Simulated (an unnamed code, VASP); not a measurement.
**MnS (Browneite): VASP beside the unnamed code**

Aim: how closely do two programs agree when they are given the same cell, functional and k mesh? The cell is taken from a series of runs on this material, whose earlier steps may have relaxed, scaled, displaced or heated it; both programs get it as it stands.

Main program and level: unnamed code; plane waves, with VASP 6.6.1 beside it; HSE06.

**1. Starting point**

The structure is cubic, space group F-43m (No. 216). Conventional cell: a = 5.600 Å, b = 5.600 Å, c = 5.600 Å, α = 90.00°, β = 90.00°, γ = 90.00°. Nearest to Mn lie 4 S at 2.42 Å. Nearest to S lie 4 Mn at 2.42 Å. Farther neighbours and most contacts between anions are not listed.

**2. The unnamed code: single point, HSE06**

The unnamed code runs on its default PAW (the set named soft_2) files.

A single point takes one fixed geometry, so differences don't come from the geometry; what else differs is listed under the comparison.

input.yaml reads:

```yaml
crystal:
  lattice:
    - [0.0, 5.6, 5.6]
    - [2.8, 0.0, 2.8]
    - [2.8, 2.8, 0.0]
  atoms:
    - { symbol: Mn, position: [0.0, 0.0, 0.0], spin: 4.3 }
    - { symbol: Mn, position: [0.5, 0.0, 0.0], spin: 4.3 }
    - { symbol: S, position: [0.375, 0.75, 0.75] }
    - { symbol: S, position: [0.875, 0.75, 0.75] }
magnetization:
  spin_polarized: true
kpoints:
  mp_grid: { grid: [4, 4, 4] }
scf:
  lower_state_search: "off"
  occupations: { method: fermi_dirac, width: 0.02 }
hamiltonian:
  xc: hse06
output:
  efg:
    contact_densities: true
    quadrupole_moments_barn: { Mn: 0.33, S: -0.0694 }
  forces: false
```

Command:

```sh
> dft run input.yaml --threads 4 --pin off --max-ram 8192MiB --backend cpu --events-out ev --progress --plain --runs-dir out
```

Numbers of over 12 decimals in the logs are rounded to 6 here.

The program printed:

```text
Engine: dft, aarch64-unknown-linux-gnu
Pseudopotentials: kind: paw
Pseudopotential: Mn, paw, valence charge 15, recommended cutoff 420 eV (normal), Mn.paw
Pseudopotential: S, paw, valence charge 6, recommended cutoff 420 eV (normal), S.paw
Functional definition: HSE06
  parameter a = 0.25
  parameter omega = 0.11/bohr
  exchange = pbe_x - a*pbe_x_sr(omega) + a*exact_x_sr(omega)
  correlation = pbe_c
Crystal: 4 atoms, lattice volume = 87.808 Å³
Basis set: ecut = 420 eV, 1731 PW (Γ)
Bands: 31, of which v1, the nominal top of the filled ones, is band 21 counted from 1 (20 counted from 0)
Symmetry: 12 space group operations
Space group: F-43m (ITA 216), of the structure as read, at distance tolerance 4.4e-5 Å
Magnetic group: BNS 216.74 (UNI 1576), of the structure as read, at distance tolerance 4.4e-5 Å
k-points: 13 of 64 (time reversal used)
Non-local potential: Mn, projectors of the file, l = 0: 3, l = 1: 2, l = 2: 3, l = 3: 1
Non-local potential: S, projectors of the file, l = 0: 2, l = 1: 2, l = 2: 2
PAW form: soft (Blöchl's): semilocal exchange-correlation on the pseudo side does not see the compensation charge
PAW frozen core: Mn, regenerated for the run's functional, and the local potential with it (the file was generated under x = pbe(κ = 0.804, μ = 0.219515), c = pbe(β = 0.066725))
PAW frozen core: S, regenerated for the run's functional, and the local potential with it (the file was generated under x = pbe(κ = 0.804, μ = 0.219515), c = pbe(β = 0.066725))
PAW one-centre angular grid: Mn, 590 points (default); XC on 64 Gauss nodes
PAW one-centre angular grid: S, 110 points (default); XC on 64 Gauss nodes
Initial density: superposition of atomic densities (chi_scale 0.1, normalization cell, long waves kept (reshape's long-wave potential 0.00 eV rms))
Starting moments: Σ|m| = 8.6 μB on 2 of 4 sites
Initial wavefunctions: pseudopotential atomic-orbital guess
Functional: x = pbe(κ = 0.804, μ = 0.219515), c = pbe(β = 0.066725), warm-up for x = pbe(κ = 0.804, μ = 0.219515) + 0.25 (exact − pbe) at short range (hse, ω = 0.207870 Å⁻¹), c = pbe(β = 0.066725); HSE06 as pw.x's `hse` composes it (authors' and Libxc's form: `xc: wpbeh`)
iter 1 solved again at ethr=3.74e-2 eV; its pass at ethr=1.00e-1 eV (dr2=1.57e1 eV) is discarded
SCF iter   1: F=—  HF=-9605.687560 eV  |F-HF|=—  |Δ(HF+E_count)|=         —  Δρ=7.33e-2 (↑5.56e-2 ↓7.33e-2)  dr2=1.52e1  dr2_m=1.14e-1  M=7.919 μB ∫|m|=7.919 μB  β_m=0.30  ethr=3.74e-2  ⟨swp⟩=2.0  Hψ=3913  notcnv=0
preconditioner: auto → none  [insulator: Δε(μ)=0.056 eV  Ē_g=8.026 eV  σ=0.020 eV  W_gap=0.60  n_scr=22 (ndim 8)  ℏωp=20.2 eV  f_vac=0.000  D(μ)=6.12/eV (n_scr^D=60)]
SCF iter   2: F=—  HF=-9604.561968 eV  |F-HF|=—  |Δ(HF+E_count)|=    1.13e0  Δρ=4.24e-2 (↑2.55e-2 ↓4.24e-2)  dr2=3.93e0  dr2_m=1.37e-1  M=9.764 μB ∫|m|=9.764 μB  β_m=0.30  ethr=3.63e-2  ⟨swp⟩=4.1  Hψ=2113  notcnv=0
Mixer restart at iter 2: flushing history
preconditioner: auto → Kerker (q_TF=auto, 2.413 Å⁻¹)  [metal: Δε(μ)=0.041 eV  Ē_g=8.429 eV  σ=0.020 eV  W_gap=0.43  n_scr=22 (ndim 8)  ℏωp=20.2 eV  f_vac=0.002  D(μ)=2.19/eV (n_scr^D=16)]
spin=Collinear: Kerker preconditioning applied to the charge; magnetization (m = ρ↑ − ρ↓) channel mixes plain (no charge-response kernel on spin).
spin-set hold released at iteration 2 (the charge has settled, or the pull on large starting moments outlasts its swing): the magnetisation degrees of freedom join the quasi-Newton model from the next iteration; the mixer history was flushed
SCF iter   3: F=—  HF=-9603.795481 eV  |F-HF|=—  |Δ(HF+E_count)|=   7.66e-1  Δρ=2.50e-2 (↑1.26e-2 ↓2.50e-2)  dr2=1.04e0  dr2_m=1.60e-1  M=9.782 μB ∫|m|=9.782 μB  β_m=0.42  ethr=9.37e-3  ⟨swp⟩=3.7  Hψ=1825  notcnv=0  defer=1
SCF iter   4: F=—  HF=-9603.664862 eV  |F-HF|=—  |Δ(HF+E_count)|=   1.31e-1  Δρ=1.13e-2 (↑1.13e-2 ↓7.83e-3)  dr2=1.34e-1  dr2_m=5.06e-2  M=9.781 μB ∫|m|=9.781 μB  β_m=0.62  ethr=2.48e-3  ⟨swp⟩=4.1  Hψ=1966  notcnv=0  defer=4
SCF iter   5: F=—  HF=-9603.671913 eV  |F-HF|=—  |Δ(HF+E_count)|=   7.05e-3  Δρ=2.42e-3 (↑1.90e-3 ↓2.42e-3)  dr2=2.35e-2  dr2_m=5.82e-4  M=9.782 μB ∫|m|=9.782 μB  β_m=0.75  ethr=3.20e-4  ⟨swp⟩=4.3  Hψ=2068  notcnv=0  defer=6
SCF iter   6: F=—  HF=-9603.674767 eV  |F-HF|=—  |Δ(HF+E_count)|=   2.85e-3  Δρ=1.06e-3 (↑9.06e-4 ↓1.06e-3)  dr2=2.37e-3  dr2_m=4.11e-4  M=9.782 μB ∫|m|=9.782 μB  β_m=0.88  ethr=5.60e-5  ⟨swp⟩=4.2  Hψ=2052  notcnv=0  defer=10
SCF iter   7: F=—  HF=-9603.676860 eV  |F-HF|=—  |Δ(HF+E_count)|=   2.09e-3  Δρ=3.67e-4 (↑2.04e-4 ↓3.67e-4)  dr2=3.26e-4  dr2_m=2.09e-5  M=9.782 μB ∫|m|=9.782 μB  β_m=0.94  ethr=5.64e-6  ⟨swp⟩=4.3  Hψ=2063  notcnv=0  defer=11
[...]
SCF iter  12: F=—  HF=-9603.677172 eV  |F-HF|=—  |Δ(HF+E_count)|=   2.43e-8  Δρ=1.59e-6 (↑1.59e-6 ↓1.30e-6)  dr2=7.88e-9  dr2_m=7.02e-11  M=9.782 μB ∫|m|=9.782 μB  β_m=1.00  ethr=9.45e-11  ⟨swp⟩=3.6  Hψ=1604  notcnv=0  defer=2
[...]
SCF 1 converged in 14 iterations: F = -9603.677172 eV  dr2 = 1.48e-10
  greatest PAW one-centre occupation: 1.003 electrons in one spin orbital (limit 2), on the Mn atom at site 1 (counted from 0), in its partial waves of l = 1
Initial density: handed on by an earlier stage of this run
[...]
SCF iter   4: F=—  HF=-9605.674388 eV  |F-HF|=—  |Δ(HF+E_count)|=   1.50e-2  Δρ=5.93e-4 (↑5.93e-4 ↓5.39e-4)  dr2=1.68e-3  dr2_m=4.10e-5  M=10.000 μB ∫|m|=10.000 μB  β_m=0.62  ethr=6.43e-5  ⟨swp⟩=3.8  Hψ=2329  notcnv=0
SCF iter   5: F=—  HF=-9605.673904 eV  |F-HF|=—  |Δ(HF+E_count)|=   4.84e-4  Δρ=5.19e-4 (↑5.19e-4 ↓2.88e-4)  dr2=1.98e-4  dr2_m=1.03e-4  M=10.000 μB ∫|m|=10.000 μB  β_m=0.58  ethr=3.74e-6  ⟨swp⟩=3.2  Hψ=2043  notcnv=0  defer=1
SCF iter   6: F=-9605.673824 eV  HF=-9605.673849 eV  |F-HF|=2.51e-5  |Δ(HF+E_count)|=   5.46e-5  Δρ=1.23e-4 (↑1.23e-4 ↓9.28e-5)  dr2=3.32e-5  dr2_m=4.22e-6  M=10.000 μB ∫|m|=10.000 μB  ethr=4.22e-7  ⟨swp⟩=2.8  Hψ=1473  notcnv=0  defer=1
SCF 2 stopped early in 6 iterations: F = -9605.673824 eV  dr2 = 3.32e-5
  greatest PAW one-centre occupation: 1.005 electrons in one spin orbital (limit 2), on the Mn atom at site 1 (counted from 0), in its partial waves of l = 1
hybrid outer 1: dexx = +1.034e-1 eV, tail = 3.63e-4 eV
Exchange kernel: α = 0.2500, screened, ω = 0.2079 Å⁻¹, Wigner–Seitz truncation, v(0) = 1035.0556 eV·Å³, q-mesh 4×4×4, nearest image of the exchange supercell L = 15.84 Å, pair-density grid 45×24×24, without the augmentation charges, whose exchange is taken in its separable form by FFT convolution over the k-point mesh (the finest that the files' search goes to), smooth part of the exact exchange by density-matrix convolution
Frozen-core exchange: fock
SCF iter   1: F=—  HF=-9605.672510 eV  |F-HF|=—  |Δ(HF+E_count)|=         —  Δρ=9.06e-5 (↑9.06e-5 ↓4.38e-5)  dr2=5.50e-6  dr2_m=2.09e-6  M=10.000 μB ∫|m|=10.000 μB  β_m=0.30  ethr=4.32e-6  ⟨swp⟩=2.9  Hψ=1677  notcnv=0
preconditioner: auto → none  [insulator: Δε(μ)=1.720 eV  Ē_g=10.960 eV  σ=0.020 eV  W_gap=1.00  n_scr=22 (ndim 8)  ℏωp=20.2 eV  f_vac=0.048  D(μ)=0.00/eV (n_scr^D=0)]
SCF iter   2: F=—  HF=-9605.672524 eV  |F-HF|=—  |Δ(HF+E_count)|=   1.44e-5  Δρ=6.61e-5 (↑6.61e-5 ↓4.77e-5)  dr2=5.81e-6  dr2_m=1.23e-6  M=10.000 μB ∫|m|=10.000 μB  β_m=0.57  ethr=1.13e-8  ⟨swp⟩=4.6  Hψ=2542  notcnv=0  defer=1
iter 3 solved again at ethr=5.29e-10 eV; its pass at ethr=1.13e-8 eV (dr2=2.22e-7 eV) is discarded
SCF iter   3: F=—  HF=-9605.672523 eV  |F-HF|=—  |Δ(HF+E_count)|=   7.79e-7  Δρ=2.27e-5 (↑2.27e-5 ↓1.66e-5)  dr2=2.65e-7  dr2_m=2.09e-7  M=10.000 μB ∫|m|=10.000 μB  β_m=0.63  ethr=5.29e-10  ⟨swp⟩=4.3  Hψ=3378  notcnv=0  defer=2
SCF iter   4: F=-9605.672524 eV  HF=-9605.672524 eV  |F-HF|=3.08e-8  |Δ(HF+E_count)|=   2.67e-7  Δρ=6.24e-6 (↑6.24e-6 ↓5.49e-6)  dr2=6.82e-8  dr2_m=1.57e-8  M=10.000 μB ∫|m|=10.000 μB  ethr=5.29e-10  ⟨swp⟩=3.6  Hψ=1741  notcnv=0  defer=2
SCF 3 converged in 4 iterations: F = -9605.672524 eV  dr2 = 6.82e-8
hybrid outer 2: dexx = +6.525e-6 eV, tail = 5.06e-7 eV, Δε = 7.25e-3 eV (about 3.37e-4 eV left of the loop's levels)
this state was not tested for a lower state beside it, because the functional holds exact exchange (a hybrid, or Hartree-Fock), whose exchange loop this test does not read (fock_operator); the stability check (scf.self_checks: high) cannot read this state: a pseudopotential is PAW: the check reads norm-conserving sets alone
hybrid SCF converged: 2 outer / 10 inner (+14 warm-up), last move |dexx| = 6.52e-6 eV, tail = 5.06e-7 eV
Magnetization: 10.0000 μB (26.0000 up, 16.0000 down)
Absolute magnetization: 10.0000 μB (∫|ρ↑−ρ↓|, with the PAW one-centre terms)
Spin contamination: 0.0227 ħ² per cell (⟨S²⟩ above its minimum at these occupations)
Per-site moments (μB) at R_I (Å): [(4.366741, 1.000259), (4.366741, 1.000259), (0.079504, 1.000259), (0.079504, 1.000259)]
Free energy (F): -9605.672524 eV
Frozen-core exchange: fock
Harris-Foulkes:  -9605.672524 eV  (|F-HF|=3.08e-8)
Internal energy: -9605.672524 eV  (E = F + TS)
E sigma→0 (E₀):  -9605.672524 eV
Fermi energy:    7.618627 eV
--- Per-component energies (eV) ---
  E_band       = -815.761778
  E_kinetic    = 811.212703
  E_local      = -5598.750331  (includes V_loc(G=0)·N_el)
  E_nonlocal   = 564.779813
  E_hartree    = 2300.825080
  E_xc         = -333.457042
  E_vxc        = -365.391461  (∫ρ·V_xc dr)
  E_exx        = -156.800708  (= α·E_x^exact, valence–valence)
  E_paw        = -3744.707871  (= ΣΔE_a)
  E_vpaw       = -515.660573  (= ΣTr[D̂ρ^β])
  E_aug_tail   = -0.000016  (compensation charges beyond the density's cutoff)
  E_ewald      = -3448.194329
  E_core_change = -0.579823  (= ΣΔE_core)
  E_smearing   = -0.000000  (= −TS)
  E_closure    = -0.000000  (closes the sum)
  Σ components = -9605.672524   (vs F -9605.672524, Δ=1.82e-12)
--- PAW observables at the nuclei: V_zz in 10²¹ V/m², potentials from the cell's mean, atoms counted from 1 ---
  atom   1  Mn V_zz =    +0.039931   η = 0.0000   by run symmetry: allowed   C_q = +0.3186 MHz
            electrostatic potential = -3025.941585 V   contact ρ = 87692.220010 e/Å³   contact ρ_s (e/Å³): all electrons -3.253116, valence +6.768329
  atom   2  Mn V_zz =    +0.039931   η = 0.0000   by run symmetry: allowed   C_q = +0.3186 MHz
            electrostatic potential = -3025.941585 V   contact ρ = 87692.220010 e/Å³   contact ρ_s (e/Å³): all electrons -3.253116, valence +6.768329
  atom   3  S  V_zz =    +0.141460   η = 0.0000   by run symmetry: allowed   C_q = -0.2374 MHz
            electrostatic potential = -1632.673342 V   contact ρ = 19741.397622 e/Å³   contact ρ_s (e/Å³): all electrons +0.996926, valence +1.007907
  atom   4  S  V_zz =    +0.141460   η = 0.0000   by run symmetry: allowed   C_q = -0.2374 MHz
            electrostatic potential = -1632.673342 V   contact ρ = 19741.397622 e/Å³   contact ρ_s (e/Å³): all electrons +0.996926, valence +1.007907
--- Band table (eV; the first three rows and the last of 26) ---
  k-point 0 ↑: bands = [... 17 lower, 2.1321, 2.2214, 2.2214, 2.4736, 5.6610, 5.6610, 6.7504, 6.7504, ... 3 higher]
  k-point 1 ↑: bands = [... 17 lower, 2.1337, 2.2160, 2.2440, 2.7764, 4.3445, 4.3919, 4.8551, 6.1995, ... 3 higher]
  k-point 2 ↑: bands = [... 17 lower, 2.2221, 2.2400, 2.3147, 2.4725, 3.0589, 4.0202, 4.0254, 5.6626, ... 3 higher]
  k-point 12 ↓: bands = [... 17 lower, 9.1397, 9.9888, 9.9888, 10.4625, 10.4625, 11.2275, 11.2275, 11.4414, ... 3 higher]
  guard bands above this table: 3 of the run's 31 bands. The solve was not asked for them (output.publish_guard_bands: true or output.eigenvalues: true publishes all)
```

The job ended after 22 s (4 threads of Arm Neoverse V2, shared host; peak memory 1.3 GiB).

In the SCF lines HF is the Harris–Foulkes energy and dr2 the Hartree energy of the density residual, in eV; the loop may stop once dr2 is under the threshold and the program's other checks hold. Hψ counts applications of the Hamiltonian.

[end of part 1 of 2]

[Lines on the potential files, build, host, timing and source positions are cut from VASP's logs without a mark.]

[Logs are printed without paths, hosts, clocks, repeated set-up lines and the standing remarks that a program may print on its own settings, such as how far it seeks lower states.]

[Hosts, paths, dates, database ids (printed as entryN), source tags and the programs' standing remarks are cut or masked in the printed files.]

[VASP runs that did not converge can be left out without a line of their own.]
